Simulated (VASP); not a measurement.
# La3Zn (Pm-3m) in VASP: a series of runs

Runs on La3Zn. Level: PBEsol. Tasks: relaxation of cell and atoms.

Everything below comes from runs of VASP 6.6.1. Logs are shortened: lines on timing, memory, paths and dates and some standing lists are left out, and cuts for length are marked.

## (1) The cell of the first run

It takes space group Pm-3m (No. 221, cubic). Conventional cell: a = 4.964 Å, b = 4.964 Å, c = 4.964 Å, α = 90.00°, β = 90.00°, γ = 90.00°. La (site symmetry 4/mmm) has 8 La at 3.51 Å and 4 Zn at 3.51 Å within 4.6 Å. Zn (site symmetry m-3m) has 12 La at 3.51 Å within 4.6 Å.

## (2) Relaxation of cell and atoms, PBEsol, target pressure 4 GPa, at which the enthalpy is minimised

File INCAR:

```
ALGO = Normal
EDIFF = 1E-7
EDIFFG = -0.05
ENCUT = 600
GGA = PS
IBRION = 2
ISIF = 3
ISMEAR = 1
LASPH = T
LCHARG = F
LREAL = F
LWAVE = F
NELM = 80
NSW = 80
PREC = Accurate
PSTRESS = 40.0
SIGMA = 0.1
```

File KPOINTS:

```
k-points
0
Gamma
  5 5 5
```

File POSCAR:

```
La3Zn
1.0
    4.9636630000      0.0000000000      0.0000000000
    0.0000000000      4.9636630000      0.0000000000
    0.0000000000      0.0000000000      4.9636630000
La Zn
3 1
Direct
    0.0000000000      0.5000000000      0.5000000000
    0.5000000000      0.0000000000      0.5000000000
    0.5000000000      0.5000000000      0.0000000000
    0.0000000000      0.0000000000      0.0000000000
```

Potentials or basis: VASP PAW PBE potentials, release 64 (La, Zn).

Run with:

```bash
$ cat potpaw_PBE.64/La/POTCAR potpaw_PBE.64/Zn/POTCAR > POTCAR
$ mpirun -np 1 vasp_std > vasp.out
```

OUTCAR:

```text
EDIFF = 1E-7
   EDIFFG = -0.05
   ENCUT = 600
   GGA = PS
   IBRION = 2
   ISIF = 3
   ISMEAR = 1
   LASPH = T
   LREAL = F
   NELM = 80
   NSW = 80
   PREC = Accurate
   PSTRESS = 40.0

 ion  position               nearest neighbor table
   1  0.000  0.500  0.500-   2 3.51   3 3.51   3 3.51   2 3.51   2 3.51   3 3.51   3 3.51   2 3.51

   2  0.500  0.000  0.500-   1 3.51   3 3.51   3 3.51   1 3.51   3 3.51   3 3.51   1 3.51   1 3.51

   3  0.500  0.500  0.000-   1 3.51   2 3.51   1 3.51   2 3.51   2 3.51   2 3.51   1 3.51   1 3.51

   4  0.000  0.000  0.000-

  LATTYP: Found a simple cubic cell.
 ALAT       =     4.9636630000

  Lattice vectors:

 A1 = (   4.9636630000,   0.0000000000,   0.0000000000)
 A2 = (   0.0000000000,   4.9636630000,   0.0000000000)
 A3 = (   0.0000000000,   0.0000000000,   4.9636630000)

Analysis of symmetry for initial positions (statically):
=====================================================================
 Subroutine PRICEL returns:
 Original cell was already a primitive cell.

 Routine SETGRP: Setting up the symmetry group for a
 simple cubic supercell.

 Subroutine GETGRP returns: Found 48 space group operations
 (whereof 48 operations were pure point group operations)
 out of a pool of 48 trial point group operations.

The static configuration has the point symmetry O_h .

Analysis of symmetry for dynamics (positions and initial velocities):
=====================================================================
 Subroutine PRICEL returns:
 Original cell was already a primitive cell.

 Routine SETGRP: Setting up the symmetry group for a
 simple cubic supercell.

 Subroutine GETGRP returns: Found 48 space group operations
 (whereof 48 operations were pure point group operations)
 out of a pool of 48 trial point group operations.

The dynamic configuration has the point symmetry O_h .

 Subroutine INISYM returns: Found 48 space group operations
 (whereof 48 operations are pure point group operations),
 and found     1 'primitive' translations

----------------------------------------------------------------------------------------

                                     Primitive cell

  volume of cell :     122.2945

  direct lattice vectors                    reciprocal lattice vectors
     4.963663000  0.000000000  0.000000000     0.201464120  0.000000000  0.000000000
     0.000000000  4.963663000  0.000000000     0.000000000  0.201464120  0.000000000
     0.000000000  0.000000000  4.963663000     0.000000000  0.000000000  0.201464120

  length of vectors
     4.963663000  4.963663000  4.963663000     0.201464120  0.201464120  0.201464120

  position of ions in fractional coordinates (direct lattice)
     0.000000000  0.500000000  0.500000000
     0.500000000  0.000000000  0.500000000
     0.500000000  0.500000000  0.000000000
     0.000000000  0.000000000  0.000000000

  ion indices of the primitive-cell ions
   primitive index   ion index
                 1           1
                 2           2
                 3           3
                 4           4

----------------------------------------------------------------------------------------

 KPOINTS: k-points

Automatic generation of k-mesh.
 Grid dimensions read from file:
 generate k-points for:    5    5    5

 Generating k-lattice:

  Cartesian coordinates                     Fractional coordinates (reciprocal lattice)
     0.040292824  0.000000000  0.000000000     0.200000000  0.000000000  0.000000000
     0.000000000  0.040292824  0.000000000     0.000000000  0.200000000  0.000000000
     0.000000000  0.000000000  0.040292824     0.000000000  0.000000000  0.200000000

  Length of vectors
     0.040292824  0.040292824  0.040292824

  Shift w.r.t. Gamma in fractional coordinates (k-lattice)
     0.000000000  0.000000000  0.000000000

 Subroutine IBZKPT returns following result:
 ===========================================

 Found     10 irreducible k-points:

 Following reciprocal coordinates:
            Coordinates               Weight
  0.000000  0.000000  0.000000      1.000000
  0.200000  0.000000  0.000000      6.000000
  0.400000  0.000000  0.000000      6.000000
  0.200000  0.200000  0.000000     12.000000
  0.400000  0.200000  0.000000     24.000000
  0.400000  0.400000  0.000000     12.000000
  0.200000  0.200000  0.200000      8.000000
  0.400000  0.200000  0.200000     24.000000
  0.400000  0.400000  0.200000     24.000000
  0.400000  0.400000  0.400000      8.000000
   k-points           NKPTS =     10   k-points in BZ     NKDIM =     10   number of bands    NBANDS=     27
   number of dos      NEDOS =    301   number of ions     NIONS =      4
   total plane-waves  NPLWV =  64000
   dimension x,y,z NGX =    40 NGY =   40 NGZ =   40
   dimension x,y,z NGXF=    80 NGYF=   80 NGZF=   80
   ions per type =               3   1
   NGX,Y,Z   is equivalent  to a cutoff of  13.40, 13.40, 13.40 a.u.
[... 56 lines left out ...]
  ---------------------------------------------------
  ext. energy  EPLUGINS =         0.00000000
  ---------------------------------------------------
  free energy    TOTEN  =       -17.81952993 eV

  energy without entropy =      -17.82438376  energy(sigma->0) =      -17.82114787

------------------------ aborting loop because EDIFF is reached ----------------------------------------

  FORCE on cell =-STRESS in cart. coord.  units (eV):
  Direction    XX          YY          ZZ          XY          YZ          ZX
  --------------------------------------------------------------------------------------
  -------------------------------------------------------------------------------------
  Total       -1.9258188     -1.9258188     -1.9258188      0.0000000      0.0000000      0.0000000
  in kB      -25.2301098    -25.2301098    -25.2301098      0.0000000      0.0000000      0.0000000
  external PRESSURE =     -65.2301098 kB  Pullay stress =      40.0000000 kB

 VOLUME and BASIS-vectors are now :
 -----------------------------------------------------------------------------
  energy-cutoff  :      600.00
  volume of cell :      122.29
      direct lattice vectors                 reciprocal lattice vectors
     4.963663000  0.000000000  0.000000000     0.201464120  0.000000000  0.000000000
     0.000000000  4.963663000  0.000000000     0.000000000  0.201464120  0.000000000
     0.000000000  0.000000000  4.963663000     0.000000000  0.000000000  0.201464120

 POSITION                                       TOTAL-FORCE (eV/Angst)
 -----------------------------------------------------------------------------------
      0.00000      2.48183      2.48183         0.000000      0.000000      0.000000
      2.48183      0.00000      2.48183         0.000000      0.000000      0.000000
      2.48183      2.48183      0.00000         0.000000      0.000000      0.000000
      0.00000      0.00000      0.00000         0.000000      0.000000      0.000000
 -----------------------------------------------------------------------------------
    total drift:                                0.000000     -0.000000     -0.000000

  FREE ENERGIE OF THE ION-ELECTRON SYSTEM (eV)
  ---------------------------------------------------
  free  energy   TOTEN  =       -17.8195299318 eV
[... 28 lines left out ...]
 POSITION                                       TOTAL-FORCE (eV/Angst)
 -----------------------------------------------------------------------------------
     -0.00000      2.33280      2.33280        -0.000000      0.000000      0.000000
      2.33280      0.00000      2.33280        -0.000000      0.000000      0.000000
      2.33280      2.33280      0.00000         0.000000     -0.000000      0.000000
      0.00000      0.00000      0.00000         0.000000     -0.000000      0.000000
 -----------------------------------------------------------------------------------
    total drift:                                0.000000     -0.000000     -0.000000

  FREE ENERGIE OF THE ION-ELECTRON SYSTEM (eV)
  ---------------------------------------------------
  free  energy   TOTEN  =       -17.6711152332 eV

  energy  without entropy=      -17.6707736443  energy(sigma->0) =      -17.67100137

  enthalpy is  TOTEN    =       -15.1355777504 eV   P V=        2.5355374828

--------------------------------------- Ionic step        3  -------------------------------------------

 number of electron      45.0000009 magnetization

 Free energy of the ion-electron system (eV)
  ---------------------------------------------------
  ext. energy  EPLUGINS =         0.00000000
  ---------------------------------------------------
  free energy    TOTEN  =       -17.77848706 eV

  energy without entropy =      -17.78000468  energy(sigma->0) =      -17.77899293

 E-fermi :   8.8471     XC(G=0): -10.7536

 val. band max:        8.7418745431   @ k =   0.4000   0.4000   0.2000
 cond. band min:       8.8622792762   @ k =   0.4000   0.4000   0.2000
 fundamental gap:      0.1204047330
 Fermi energy:         8.8470676425

 k-point     1 :       0.0000    0.0000    0.0000
  band No.  band energies     occupation
      1     -23.9619      2.00000
      2     -23.2652      2.00000
      3     -23.2652      2.00000
      4      -8.5510      2.00000
      5      -8.5510      2.00000
      6      -8.5510      2.00000
[... 19 lines left out ...]
     26      10.2400     -0.00000
     27      10.2400     -0.00000
[... 281 lines left out ...]
 VOLUME and BASIS-vectors are now :
 -----------------------------------------------------------------------------
  energy-cutoff  :      600.00
  volume of cell :      105.02
      direct lattice vectors                 reciprocal lattice vectors
     4.717962547  0.000000000  0.000000000     0.211955900 -0.000000000  0.000000000
     0.000000000  4.717962547  0.000000000    -0.000000000  0.211955900 -0.000000000
    -0.000000000  0.000000000  4.717962547    -0.000000000 -0.000000000  0.211955900

 POSITION                                       TOTAL-FORCE (eV/Angst)
 -----------------------------------------------------------------------------------
     -0.00000      2.35898      2.35898        -0.000000      0.000000      0.000000
      2.35898      0.00000      2.35898        -0.000000      0.000000      0.000000
      2.35898      2.35898      0.00000         0.000000     -0.000000     -0.000000
      0.00000      0.00000      0.00000         0.000000     -0.000000      0.000000
 -----------------------------------------------------------------------------------
    total drift:                                0.000000     -0.000000     -0.000000

  FREE ENERGIE OF THE ION-ELECTRON SYSTEM (eV)
  ---------------------------------------------------
  free  energy   TOTEN  =       -17.7784870560 eV

  energy  without entropy=      -17.7800046815  energy(sigma->0) =      -17.77899293

  enthalpy is  TOTEN    =       -15.1566066629 eV   P V=        2.6218803931

 reached required accuracy - stopping structural energy minimisation
```

Run time: 6 min. Hardware: 1 thread of Intel Xeon 8259CL, shared host; peak memory 0.28 GiB.

What came out:

```
Free energy                                                : -17.7785 eV
Relaxed volume                                             : 26.25 Å³/atom
Relaxed cell                                               : a = 4.718 Å, b = 4.718 Å, c = 4.718 Å, α = 90.00°, β = 90.00°, γ = 90.00°
Space group after relaxing (to 0.1 Å)                      : Pm-3m (No. 221)
Energy change on relaxing (the run minimises the enthalpy) : +10.3 meV/atom
Ionic steps                                                : 3
Pressure after relaxing                                    : 4.0 GPa
Band gap on the k mesh                                     : zero (an odd number of electrons rules out a gap without spin polarisation)
```

Step by step:
```csv
step,energy change (eV),largest force (eV/Å),pressure (GPa),volume (Å³)
1,0.0000,0.0000,-2.52,122.29
2,0.1484,0.0000,5.99,101.56
3,0.0410,0.0000,4.04,105.02
```

Final structure:
```
La Zn
1.0
     4.71796    0.00000    0.00000
     0.00000    4.71796    0.00000
     0.00000    0.00000    4.71796
La Zn
3 1
Direct
  0.00000 0.50000 0.50000
  0.50000 0.00000 0.50000
  0.50000 0.50000 0.00000
  0.00000 0.00000 0.00000
```

Caveat: the cell is relaxed towards a set pressure, so the run minimises the enthalpy, not the energy; the PAW data sets were made with another functional, which shifts forces and pressure a little; spin-orbit coupling is left out, which moves the levels of the heavy elements.

## (3) Relaxation of cell and atoms, PBEsol, target pressure 6 GPa, at which the enthalpy is minimised

File INCAR:

```
PREC = Accurate
ENCUT = 600
EDIFF = 1E-7
ISMEAR = 1
SIGMA = 0.1
LREAL = F
LASPH = T
NELM = 60
ALGO = Normal
ISIF = 3
LWAVE = F
LCHARG = F
GGA = PS
IBRION = 2
NSW = 80
EDIFFG = -0.05
PSTRESS = 60.0
```

File KPOINTS:

```
Automatic mesh
0
Gamma
  5 5 5
```

POSCAR is that of step 2.

Potentials or basis: VASP PAW PBE potentials, release 64 (La, Zn).

Run with:

```bash
$ cat potpaw_PBE.64/La/POTCAR potpaw_PBE.64/Zn/POTCAR > POTCAR
$ mpirun -np 1 vasp_std > vasp.out
```

It took 7 min on 1 thread of Intel Xeon 8259CL, shared host; peak memory 0.28 GiB.

It converged, with:

```yaml
Free_energy: -17.6683 eV
Relaxed_volume: 25.37 Å³/atom
Relaxed_cell: a = 4.664 Å, b = 4.664 Å, c = 4.664 Å, α = 90.00°, β = 90.00°, γ = 90.00°
Space_group_after_relaxing_to_0.1_Å: Pm-3m (No. 221)
Energy_change_on_relaxing_the_run_minimises_the_enthalpy: +37.8 meV/atom
Ionic_steps: 3
Pressure_after_relaxing: 6.1 GPa
Band_gap_on_the_k_mesh: zero (an odd number of electrons rules out a gap without spin polarisation)
```

The path:
```tsv
step	energy change (eV)	largest force (eV/Å)	pressure (GPa)	volume (Å³)
1	0.0000	0.0000	-2.52	122.29
2	0.4372	0.0000	10.05	95.71
3	0.1513	0.0000	6.05	101.48
```

Final structure:
```cif
data_structure
_symmetry_space_group_name_H-M 'P 1'
_symmetry_Int_Tables_number 1
_cell_length_a 4.6644
_cell_length_b 4.6644
_cell_length_c 4.6644
_cell_angle_alpha 90.000
_cell_angle_beta 90.000
_cell_angle_gamma 90.000
_cell_volume 101.48
loop_
_atom_site_label
_atom_site_type_symbol
_atom_site_fract_x
_atom_site_fract_y
_atom_site_fract_z
_atom_site_occupancy
La1 La 0.00000 0.50000 0.50000 1
La2 La 0.50000 0.00000 0.50000 1
La3 La 0.50000 0.50000 0.00000 1
Zn1 Zn 0.00000 0.00000 0.00000 1
```

Levels at points of the mesh, in eV from the Fermi level:
```csv
k point,band 21,band 22,band 23,band 24,band 25,band 26
"(0.00, 0.00, 0.00)",-1.35,-1.35,-1.11,-1.11,1.42,1.42
```

Caveat: the cell is relaxed towards a set pressure, so the run minimises the enthalpy, not the energy; the volume moved by over 15 % at a fixed basis, so the end points are rough; the PAW data sets were made with another functional, which shifts forces and pressure a little; spin-orbit coupling is left out, which moves the levels of the heavy elements.

## (4) Relaxation of cell and atoms, PBEsol, target pressure 8 GPa, at which the enthalpy is minimised

File INCAR:

```
  ALGO = Normal
  EDIFF = 1E-7
  EDIFFG = -0.05
  ENCUT = 600
  GGA = PS
  IBRION = 2
  ISIF = 3
  ISMEAR = 1
  LASPH = True
  LCHARG = False
  LREAL = False
  LWAVE = False
  NELM = 60
  NSW = 80
  PREC = Accurate
  PSTRESS = 80.0
  SIGMA = 0.1
```

File KPOINTS:

```
k-points
0
Gamma
  5 5 5
```

POSCAR is that of step 3.

Run with:

```bash
$ cat potpaw_PBE.64/La/POTCAR potpaw_PBE.64/Zn/POTCAR > POTCAR
$ mpirun -np 1 vasp_std > vasp.out
```

Run time: 7 min. Hardware: 1 thread of Intel Xeon 8259CL, shared host; peak memory 0.28 GiB.

Results (log left out):

* Free energy: -17.5386 eV
* Relaxed volume: 24.63 Å³/atom
* Relaxed cell: a = 4.618 Å, b = 4.618 Å, c = 4.618 Å, α = 90.00°, β = 90.00°, γ = 90.00°
* Space group after relaxing (to 0.1 Å): Pm-3m (No. 221)
* Energy change on relaxing (the run minimises the enthalpy): +70.2 meV/atom
* Ionic steps: 3
* Pressure after relaxing: 8.0 GPa
* Band gap on the k mesh: zero (an odd number of electrons rules out a gap without spin polarisation)

Step by step:
```csv
step,energy change (eV),largest force (eV/Å),pressure (GPa),volume (Å³)
1,0.0000,0.0000,-2.52,122.29
2,0.8751,0.0000,15.18,90.08
3,0.2809,0.0000,7.98,98.50
```

Final structure:
```cif
data_structure
_symmetry_space_group_name_H-M 'P 1'
_symmetry_Int_Tables_number 1
_cell_length_a 4.6183
_cell_length_b 4.6183
_cell_length_c 4.6183
_cell_angle_alpha 90.000
_cell_angle_beta 90.000
_cell_angle_gamma 90.000
_cell_volume 98.50
loop_
_atom_site_label
_atom_site_type_symbol
_atom_site_fract_x
_atom_site_fract_y
_atom_site_fract_z
_atom_site_occupancy
La1 La 0.00000 0.50000 0.50000 1
La2 La 0.50000 0.00000 0.50000 1
La3 La 0.50000 0.50000 0.00000 1
Zn1 Zn 0.00000 0.00000 0.00000 1
```

Levels at points of the mesh, in eV from the Fermi level:
| k point | band 19 | band 20 | band 21 | band 22 | band 23 | band 24 | band 25 | band 26 | band 27 |
| --- | --- | --- | --- | --- | --- | --- | --- | --- | --- |
| (0.00, 0.00, 0.00) | -3.24 | -1.41 | -1.41 | -1.41 | -1.15 | -1.15 | 1.44 | 1.44 | 1.44 |

Caveat: the cell is relaxed towards a set pressure, so the run minimises the enthalpy, not the energy; the volume moved by over 15 % at a fixed basis, so the end points are rough; the PAW data sets were made with another functional, which shifts forces and pressure a little; spin-orbit coupling is left out, which moves the levels of the heavy elements.

## (5) The runs side by side

```tsv
cell	gap on the mesh (eV)	pressure (GPa)
relaxed to 4 GPa	none	4.0
relaxed to 6 GPa	none	6.1
relaxed to 8 GPa	none	8.0
```

Alike in all rows: task relaxation of cell and atoms; level PBEsol; potentials or basis VASP PAW PBE potentials, release 64 (La, Zn); no spin polarisation; k mesh 5 × 5 × 5; cutoff (eV) 600; smearing methfessel-paxton 0.1 eV.

Caveats: the cell is relaxed towards a set pressure, so the run minimises the enthalpy, not the energy; the PAW data sets were made with another functional, which shifts forces and pressure a little; spin-orbit coupling is left out, which moves the levels of the heavy elements; the volume moved by over 15 % at a fixed basis, so the end points are rough (at least some runs).

Absolute energies hang on the potentials; compare differences alone.

The gap in the log of VASP goes by the Fermi energy; the results here count the filled bands.